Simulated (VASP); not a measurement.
# Y3Mg (Fm-3m) in VASP: a series of runs, part 2 of 2

VASP 6.6.1. The steps go on from the part before.

## 3. Single point, r2SCAN

This run uses another cell than the first one, of 28.88 Å³/atom.

The input, POSCAR:

```
Y3Mg
1.0
    0.0000000000      3.8655901295      3.8655901295
    3.8655901295      0.0000000000      3.8655901295
    3.8655901295      3.8655901295      0.0000000000
Y Mg
3 1
Direct
    0.5000000000      0.5000000000      0.5000000000
    0.2500000000      0.2500000000      0.2500000000
    0.7500000000      0.7500000000      0.7500000000
    0.0000000000      0.0000000000      0.0000000000
```

The input, INCAR.step1:

```
PREC     = Accurate       # precision mode
ENCUT    = 520            # plane-wave cutoff, eV
ISMEAR   = -1             # smearing method
SIGMA    = 0.1            # smearing width, eV
LREAL    = False          # projectors in reciprocal space
LASPH    = True           # aspherical terms in the spheres
NELM     = 100            # most SCF steps
NBANDS   = 26             # bands
GGA      = PE             # functional
ALGO     = Normal         # electronic algorithm
EDIFF    = 1E-4           # SCF threshold, eV
LWAVE    = True           # write WAVECAR
LCHARG   = False          # write CHGCAR
```

The input, INCAR.step2:

```
PREC     = Accurate       # precision mode
ENCUT    = 520            # plane-wave cutoff, eV
EDIFF    = 1E-6           # SCF threshold, eV
ISMEAR   = -1             # smearing method
SIGMA    = 0.1            # smearing width, eV
LREAL    = False          # projectors in reciprocal space
LASPH    = True           # aspherical terms in the spheres
NELM     = 100            # most SCF steps
ALGO     = Normal         # electronic algorithm
ISIF     = 2              # what is computed and relaxed
LWAVE    = False          # write WAVECAR
LCHARG   = False          # write CHGCAR
METAGGA  = R2SCAN         # meta-GGA
LMIXTAU  = True         
NBANDS   = 26             # bands
ISTART   = 1
```

The input, KPOINTS:

```
regular mesh
0
Gamma
  5 5 5
```

Potentials or basis: VASP PAW PBE potentials, release 64 (Y_sv, Mg).

Command:

```console
$ cat potpaw_PBE.64/Y_sv/POTCAR potpaw_PBE.64/Mg/POTCAR > POTCAR
$ cp INCAR.step1 INCAR
$ mpirun -np 1 vasp_std > vasp.out
$ cp INCAR.step2 INCAR
$ mpirun -np 1 vasp_std > vasp.out
```

OUTCAR:

```text
PREC = Accurate
   ENCUT = 520
   EDIFF = 1E-6
   ISMEAR = -1
   LREAL = False
   LASPH = True
   NELM = 100
   ISIF = 2
   METAGGA = R2SCAN
   ISTART = 1

 ion  position               nearest neighbor table
   1  0.500  0.500  0.500-   2 3.35   3 3.35   2 3.35   2 3.35   2 3.35   3 3.35   3 3.35   3 3.35
                             4 3.87   4 3.87   4 3.87   4 3.87   4 3.87   4 3.87
   2  0.250  0.250  0.250-   1 3.35   4 3.35   4 3.35   4 3.35   4 3.35   1 3.35   1 3.35   1 3.35
                             3 3.87   3 3.87   3 3.87   3 3.87   3 3.87   3 3.87
   3  0.750  0.750  0.750-   1 3.35   4 3.35   1 3.35   1 3.35   1 3.35   4 3.35   4 3.35   4 3.35
                             2 3.87   2 3.87   2 3.87   2 3.87   2 3.87   2 3.87
   4  0.000  0.000  0.000-   2 3.35   3 3.35   3 3.35   3 3.35   3 3.35   2 3.35   2 3.35   2 3.35
                             1 3.87   1 3.87   1 3.87   1 3.87   1 3.87   1 3.87

  LATTYP: Found a face centered cubic cell.
 ALAT       =     7.7311802590

  Lattice vectors:

 A1 = (   0.0000000000,   3.8655901295,   3.8655901295)
 A2 = (   3.8655901295,   0.0000000000,   3.8655901295)
 A3 = (   3.8655901295,   3.8655901295,   0.0000000000)

Analysis of symmetry for initial positions (statically):
[... 164 lines left out ...]
 val. band max:        3.3023225214   @ k =   0.4000   0.4000   0.0000
 cond. band min:       3.3293145501   @ k =   0.4000   0.4000   0.0000
 fundamental gap:      0.0269920287
 Fermi energy:         3.3139212326

 k-point     1 :       0.0000    0.0000    0.0000
  band No.  band energies     occupation
      1     -41.1227      2.00000
      2     -40.9649      2.00000
      3     -40.9517      2.00000
      4     -20.5905      2.00000
      5     -20.5905      2.00000
      6     -20.5905      2.00000
[... 279 lines left out ...]
     25       6.2501      0.00000
     26       6.9023      0.00000

------------------------ aborting loop because EDIFF is reached ----------------------------------------

  FORCE on cell =-STRESS in cart. coord.  units (eV):
  Direction    XX          YY          ZZ          XY          YZ          ZX
  --------------------------------------------------------------------------------------
  -------------------------------------------------------------------------------------
  Total        1.5940138      1.5940138      1.5940138      0.0000000      0.0000000      0.0000000
  in kB       22.1067686     22.1067686     22.1067686      0.0000000      0.0000000      0.0000000
  external PRESSURE =      22.1067686 kB  Pullay stress =       0.0000000 kB

 VOLUME and BASIS-vectors are now :
 -----------------------------------------------------------------------------
  energy-cutoff  :      520.00
  volume of cell :      115.53
      direct lattice vectors                 reciprocal lattice vectors
     0.000000000  3.865590130  3.865590130    -0.129346357  0.129346357  0.129346357
     3.865590130  0.000000000  3.865590130     0.129346357 -0.129346357  0.129346357
     3.865590130  3.865590130  0.000000000     0.129346357  0.129346357 -0.129346357

 POSITION                                       TOTAL-FORCE (eV/Angst)
 -----------------------------------------------------------------------------------
      3.86559      3.86559      3.86559        -0.000000     -0.000000     -0.000000
      1.93280      1.93280      1.93280        -0.000000     -0.000000     -0.000000
      5.79839      5.79839      5.79839         0.000000      0.000000      0.000000
      0.00000      0.00000      0.00000        -0.000000     -0.000000     -0.000000
 -----------------------------------------------------------------------------------
    total drift:                               -0.000000     -0.000000     -0.000000

  FREE ENERGIE OF THE ION-ELECTRON SYSTEM (eV)
  ---------------------------------------------------
  free  energy   TOTEN  =       -64.8057310983 eV

  energy  without entropy=      -64.6169418638  energy(sigma->0) =      -64.71133648
```

OSZICAR.step1:

```text
N       E                     dE             d eps       ncg     rms          rms(c)
DAV:   1     0.166394570363E+03    0.16639E+03   -0.16954E+04   520   0.124E+03
DAV:   2    -0.494901946863E+01   -0.17134E+03   -0.16635E+03   616   0.298E+02
DAV:   3    -0.205930579330E+02   -0.15644E+02   -0.15396E+02   970   0.511E+01
DAV:   4    -0.213046189118E+02   -0.71156E+00   -0.70884E+00   664   0.119E+01
DAV:   5    -0.213366689982E+02   -0.32050E-01   -0.32030E-01   798   0.216E+00    0.387E+01
DAV:   6    -0.207003381745E+02    0.63633E+00   -0.12328E+00   578   0.480E+00    0.236E+01
DAV:   7    -0.206747501724E+02    0.25588E-01   -0.13450E+00   768   0.519E+00    0.274E+00
DAV:   8    -0.206550472662E+02    0.19703E-01   -0.30622E-01   638   0.217E+00    0.909E-01
DAV:   9    -0.206533311902E+02    0.17161E-02   -0.16678E-02   812   0.862E-01    0.379E-01
DAV:  10    -0.206533517371E+02   -0.20547E-04   -0.84389E-03   588   0.547E-01    0.186E-01
DAV:  11    -0.206530729232E+02    0.27881E-03   -0.20239E-03   580   0.202E-01    0.281E-02
DAV:  12    -0.206530794273E+02   -0.65041E-05   -0.61704E-05   386   0.492E-02
   1 F= -.20653079E+02 E0= -.20552488E+02  d E =-.201183E+00
```

Wall time 2.9 min (1 thread of Intel Xeon Platinum 8488C (Sapphire Rapids), shared host); peak memory 0.3 GiB.

What came out:

| Property | Result |
| --- | --- |
| Free energy | -64.8057 eV |
| Pressure | 2.2 GPa |
| Band gap on the k mesh | zero (an odd number of electrons rules out a gap without spin polarisation) |

Caveat: the PAW data sets were made with another functional, which shifts forces and pressure a little.

## 4. Single point, r2SCAN

This run uses another cell than the first one, of 29.48 Å³/atom.

The input, POSCAR:

```
Y3Mg
1.0
    0.0000000000      3.8922502143      3.8922502143
    3.8922502143      0.0000000000      3.8922502143
    3.8922502143      3.8922502143      0.0000000000
Y Mg
3 1
Direct
    0.5000000000      0.5000000000      0.5000000000
    0.2500000000      0.2500000000      0.2500000000
    0.7500000000      0.7500000000      0.7500000000
    0.0000000000      0.0000000000      0.0000000000
```

The input, INCAR.step1:

```
SYSTEM = Y3Mg
PREC     = Accurate       ! precision mode
ENCUT    = 520            ! plane-wave cutoff, eV
ISMEAR   = -1             ! smearing method
SIGMA    = 0.1            ! smearing width, eV
LREAL    = .FALSE.        ! projectors in reciprocal space
LASPH    = .TRUE.         ! aspherical terms in the spheres
NELM     = 100            ! most SCF steps
NBANDS   = 26             ! bands
GGA      = PE             ! functional
ALGO     = Normal         ! electronic algorithm
EDIFF    = 1E-4           ! SCF threshold, eV
LWAVE    = .TRUE.         ! write WAVECAR
LCHARG   = .FALSE.        ! write CHGCAR
```

The input, INCAR.step2:

```
SYSTEM = Y3Mg
PREC     = Accurate       ! precision mode
ENCUT    = 520            ! plane-wave cutoff, eV
EDIFF    = 1E-6           ! SCF threshold, eV
ISMEAR   = -1             ! smearing method
SIGMA    = 0.1            ! smearing width, eV
LREAL    = .FALSE.        ! projectors in reciprocal space
LASPH    = .TRUE.         ! aspherical terms in the spheres
NELM     = 100            ! most SCF steps
ALGO     = Normal         ! electronic algorithm
ISIF     = 2              ! what is computed and relaxed
LWAVE    = .FALSE.        ! write WAVECAR
LCHARG   = .FALSE.        ! write CHGCAR
METAGGA  = R2SCAN         ! meta-GGA
LMIXTAU  = .TRUE.       
NBANDS   = 26             ! bands
ISTART   = 1
```

The input, KPOINTS:

```
regular mesh
0
G
  5 5 5
  0 0 0
```

Potentials or basis: VASP PAW PBE potentials, release 64 (Y_sv, Mg).

Command:

```console
$ cat potpaw_PBE.64/Y_sv/POTCAR potpaw_PBE.64/Mg/POTCAR > POTCAR
$ cp INCAR.step1 INCAR
$ mpirun -np 1 vasp_std > vasp.out
$ cp INCAR.step2 INCAR
$ mpirun -np 1 vasp_std > vasp.out
```

OUTCAR:

```text
SYSTEM = Y3Mg
   PREC = Accurate
   ENCUT = 520
   EDIFF = 1E-6
   ISMEAR = -1
   LREAL = .FALSE.
   LASPH = .TRUE.
   NELM = 100
   ISIF = 2
   METAGGA = R2SCAN
   ISTART = 1

 ion  position               nearest neighbor table
   1  0.500  0.500  0.500-   2 3.37   2 3.37   2 3.37   2 3.37   3 3.37   3 3.37   3 3.37   3 3.37
                             4 3.89   4 3.89   4 3.89   4 3.89   4 3.89   4 3.89
   2  0.250  0.250  0.250-   4 3.37   4 3.37   4 3.37   1 3.37   4 3.37   1 3.37   1 3.37   1 3.37
                             3 3.89   3 3.89   3 3.89   3 3.89   3 3.89   3 3.89
   3  0.750  0.750  0.750-   1 3.37   1 3.37   1 3.37   1 3.37   4 3.37   4 3.37   4 3.37   4 3.37
                             2 3.89   2 3.89   2 3.89   2 3.89   2 3.89   2 3.89
   4  0.000  0.000  0.000-   3 3.37   3 3.37   3 3.37   2 3.37   3 3.37   2 3.37   2 3.37   2 3.37
                             1 3.89   1 3.89   1 3.89   1 3.89   1 3.89   1 3.89

  LATTYP: Found a face centered cubic cell.
 ALAT       =     7.7845004286

  Lattice vectors:

 A1 = (   0.0000000000,   3.8922502143,   3.8922502143)
 A2 = (   3.8922502143,   0.0000000000,   3.8922502143)
 A3 = (   3.8922502143,   3.8922502143,   0.0000000000)

Analysis of symmetry for initial positions (statically):
[... 162 lines left out ...]
 E-fermi :   3.2079     XC(G=0):  -9.9909

 val. band max:        3.1848365081   @ k =   0.4000   0.2000   0.0000
 cond. band min:       3.2499836640   @ k =   0.4000   0.4000   0.0000
 fundamental gap:      0.0651471558
 Fermi energy:         3.2079373139

 k-point     1 :       0.0000    0.0000    0.0000
  band No.  band energies     occupation
      1     -41.2754      2.00000
      2     -41.1330      2.00000
      3     -41.1197      2.00000
      4     -20.7307      2.00000
      5     -20.7307      2.00000
      6     -20.7307      2.00000
[... 279 lines left out ...]
     25       6.0972      0.00000
     26       6.7361      0.00000

------------------------ aborting loop because EDIFF is reached ----------------------------------------

  FORCE on cell =-STRESS in cart. coord.  units (eV):
  Direction    XX          YY          ZZ          XY          YZ          ZX
  --------------------------------------------------------------------------------------
  -------------------------------------------------------------------------------------
  Total        0.9626087      0.9626087      0.9626087     -0.0000000      0.0000000     -0.0000000
  in kB       13.0776016     13.0776016     13.0776016     -0.0000000      0.0000000     -0.0000000
  external PRESSURE =      13.0776016 kB  Pullay stress =       0.0000000 kB

 VOLUME and BASIS-vectors are now :
 -----------------------------------------------------------------------------
  energy-cutoff  :      520.00
  volume of cell :      117.93
      direct lattice vectors                 reciprocal lattice vectors
     0.000000000  3.892250214  3.892250214    -0.128460395  0.128460395  0.128460395
     3.892250214  0.000000000  3.892250214     0.128460395 -0.128460395  0.128460395
     3.892250214  3.892250214  0.000000000     0.128460395  0.128460395 -0.128460395

 POSITION                                       TOTAL-FORCE (eV/Angst)
 -----------------------------------------------------------------------------------
      3.89225      3.89225      3.89225         0.000000      0.000000      0.000000
      1.94613      1.94613      1.94613         0.000000      0.000000      0.000000
      5.83838      5.83838      5.83838        -0.000000     -0.000000     -0.000000
      0.00000      0.00000      0.00000         0.000000      0.000000      0.000000
 -----------------------------------------------------------------------------------
    total drift:                               -0.000000     -0.000000     -0.000000

  FREE ENERGIE OF THE ION-ELECTRON SYSTEM (eV)
  ---------------------------------------------------
  free  energy   TOTEN  =       -64.8323752353 eV

  energy  without entropy=      -64.6418207525  energy(sigma->0) =      -64.73709799
```

OUTCAR.step1:

```text
SYSTEM = Y3Mg
   PREC = Accurate
   ENCUT = 520
   ISMEAR = -1
   LREAL = .FALSE.
   LASPH = .TRUE.
   NELM = 100
[... 504 lines left out ...]
      1.94613      1.94613      1.94613         0.000000     -0.000000      0.000000
      5.83838      5.83838      5.83838        -0.000000      0.000000     -0.000000
      0.00000      0.00000      0.00000        -0.000000      0.000000      0.000000
 -----------------------------------------------------------------------------------
    total drift:                               -0.000000     -0.000000     -0.000000

  FREE ENERGIE OF THE ION-ELECTRON SYSTEM (eV)
  ---------------------------------------------------
  free  energy   TOTEN  =       -20.6700004567 eV

  energy  without entropy=      -20.4650828595  energy(sigma->0) =      -20.56754166
```

OSZICAR.step1:

```text
N       E                     dE             d eps       ncg     rms          rms(c)
DAV:   1     0.167078218167E+03    0.16708E+03   -0.16682E+04   520   0.123E+03
DAV:   2    -0.447034140046E+01   -0.17155E+03   -0.16674E+03   612   0.299E+02
DAV:   3    -0.206269720171E+02   -0.16157E+02   -0.15738E+02   992   0.508E+01
DAV:   4    -0.213553391012E+02   -0.72837E+00   -0.72612E+00   688   0.121E+01
DAV:   5    -0.213832511188E+02   -0.27912E-01   -0.27897E-01   808   0.194E+00    0.382E+01
DAV:   6    -0.207247676615E+02    0.65848E+00   -0.12536E+00   578   0.482E+00    0.234E+01
DAV:   7    -0.206932402394E+02    0.31527E-01   -0.13832E+00   772   0.522E+00    0.267E+00
DAV:   8    -0.206719526177E+02    0.21288E-01   -0.31763E-01   646   0.220E+00    0.877E-01
DAV:   9    -0.206703323697E+02    0.16202E-02   -0.17862E-02   822   0.875E-01    0.362E-01
DAV:  10    -0.206703111334E+02    0.21236E-04   -0.92556E-03   564   0.562E-01    0.167E-01
DAV:  11    -0.206699940687E+02    0.31706E-03   -0.22915E-03   608   0.211E-01    0.304E-02
DAV:  12    -0.206700004567E+02   -0.63880E-05   -0.69643E-05   386   0.514E-02
   1 F= -.20670000E+02 E0= -.20567542E+02  d E =-.204918E+00
```

It took 3.1 min on 1 thread of Intel Xeon Platinum 8488C (Sapphire Rapids), shared host; peak memory 0.3 GiB.

What came out:

```yaml
Free_energy: -64.8324 eV
Pressure: 1.3 GPa
Band_gap_on_the_k_mesh: zero (an odd number of electrons rules out a gap without spin polarisation)
```

Levels at points of the mesh, in eV from the Fermi level:
| k point | band 14 | band 15 | band 16 | band 17 | band 18 | band 19 | band 20 | band 21 |
| --- | --- | --- | --- | --- | --- | --- | --- | --- |
| (0.00, 0.00, 0.00) | -1.19 | -1.19 | -0.80 | -0.80 | -0.80 | 0.48 | 0.48 | 0.48 |

Caveat: the PAW data sets were made with another functional, which shifts forces and pressure a little.

## 5. Single point, r2SCAN

This run uses another cell than the first one, of 30.08 Å³/atom.

The input, POSCAR:

```
Y3Mg
1.0
    0.0000000000      3.9185500000      3.9185500000
    3.9185500000      0.0000000000      3.9185500000
    3.9185500000      3.9185500000      0.0000000000
Y Mg
3 1
Direct
    0.5000000000      0.5000000000      0.5000000000
    0.2500000000      0.2500000000      0.2500000000
    0.7500000000      0.7500000000      0.7500000000
    0.0000000000      0.0000000000      0.0000000000
```

The input, INCAR.step1:

```
SYSTEM = Y3Mg
  PREC = Accurate
  ENCUT = 520
  ISMEAR = -1
  SIGMA = 0.1
  LREAL = .False.
  LASPH = .True.
  NELM = 60
  NBANDS = 26
  GGA = PE
  ALGO = Normal
  EDIFF = 1E-4
  LWAVE = .True.
  LCHARG = .False.
```

The input, INCAR.step2:

```
SYSTEM = Y3Mg
  PREC = Accurate
  ENCUT = 520
  EDIFF = 1E-6
  ISMEAR = -1
  SIGMA = 0.1
  LREAL = .False.
  LASPH = .True.
  NELM = 60
  ALGO = Normal
  ISIF = 2
  LWAVE = .False.
  LCHARG = .False.
  METAGGA = R2SCAN
  LMIXTAU = .True.
  NBANDS = 26
  ISTART = 1
```

The input, KPOINTS:

```
regular mesh
0
Gamma
  5 5 5
  0 0 0
```

Command:

```console
$ cat potpaw_PBE.64/Y_sv/POTCAR potpaw_PBE.64/Mg/POTCAR > POTCAR
$ cp INCAR.step1 INCAR
$ mpirun -np 1 vasp_std > vasp.out
$ cp INCAR.step2 INCAR
$ mpirun -np 1 vasp_std > vasp.out
```

Run time: 2.6 min. Hardware: 1 thread of Intel Xeon Platinum 8488C (Sapphire Rapids), shared host; peak memory 0.3 GiB.

The run converged. Its results:

```
Free energy            : -64.8458 eV
Pressure               : 0.5 GPa
Band gap on the k mesh : zero (an odd number of electrons rules out a gap without spin polarisation)
```

Levels at points of the mesh, in eV from the Fermi level:
```tsv
k point	band 15	band 16	band 17	band 18	band 19	band 20
(0.00, 0.00, 0.00)	-1.14	-0.78	-0.78	-0.78	0.46	0.46
```

Caveat: the PAW data sets were made with another functional, which shifts forces and pressure a little.

## 6. Summary

```tsv
cell	gap on the mesh (eV)	pressure (GPa)
a = 5.429 Å, angles 60.0°, 4 atoms	none	3.2
a = 5.467 Å, angles 60.0°, 4 atoms	none	2.2
a = 5.504 Å, angles 60.0°, 4 atoms	none	1.3
a = 5.542 Å, angles 60.0°, 4 atoms	none	0.5
```

Alike in all rows: task single point; level r2SCAN; potentials or basis VASP PAW PBE potentials, release 64 (Y_sv, Mg); no spin polarisation; k mesh 5 × 5 × 5; cutoff (eV) 520; smearing fermi-dirac 0.1 eV.

Caveats: the PAW data sets were made with another functional, which shifts forces and pressure a little; the cell stands under pressure (at least some runs).

Absolute energies hang on the potentials; compare differences alone.
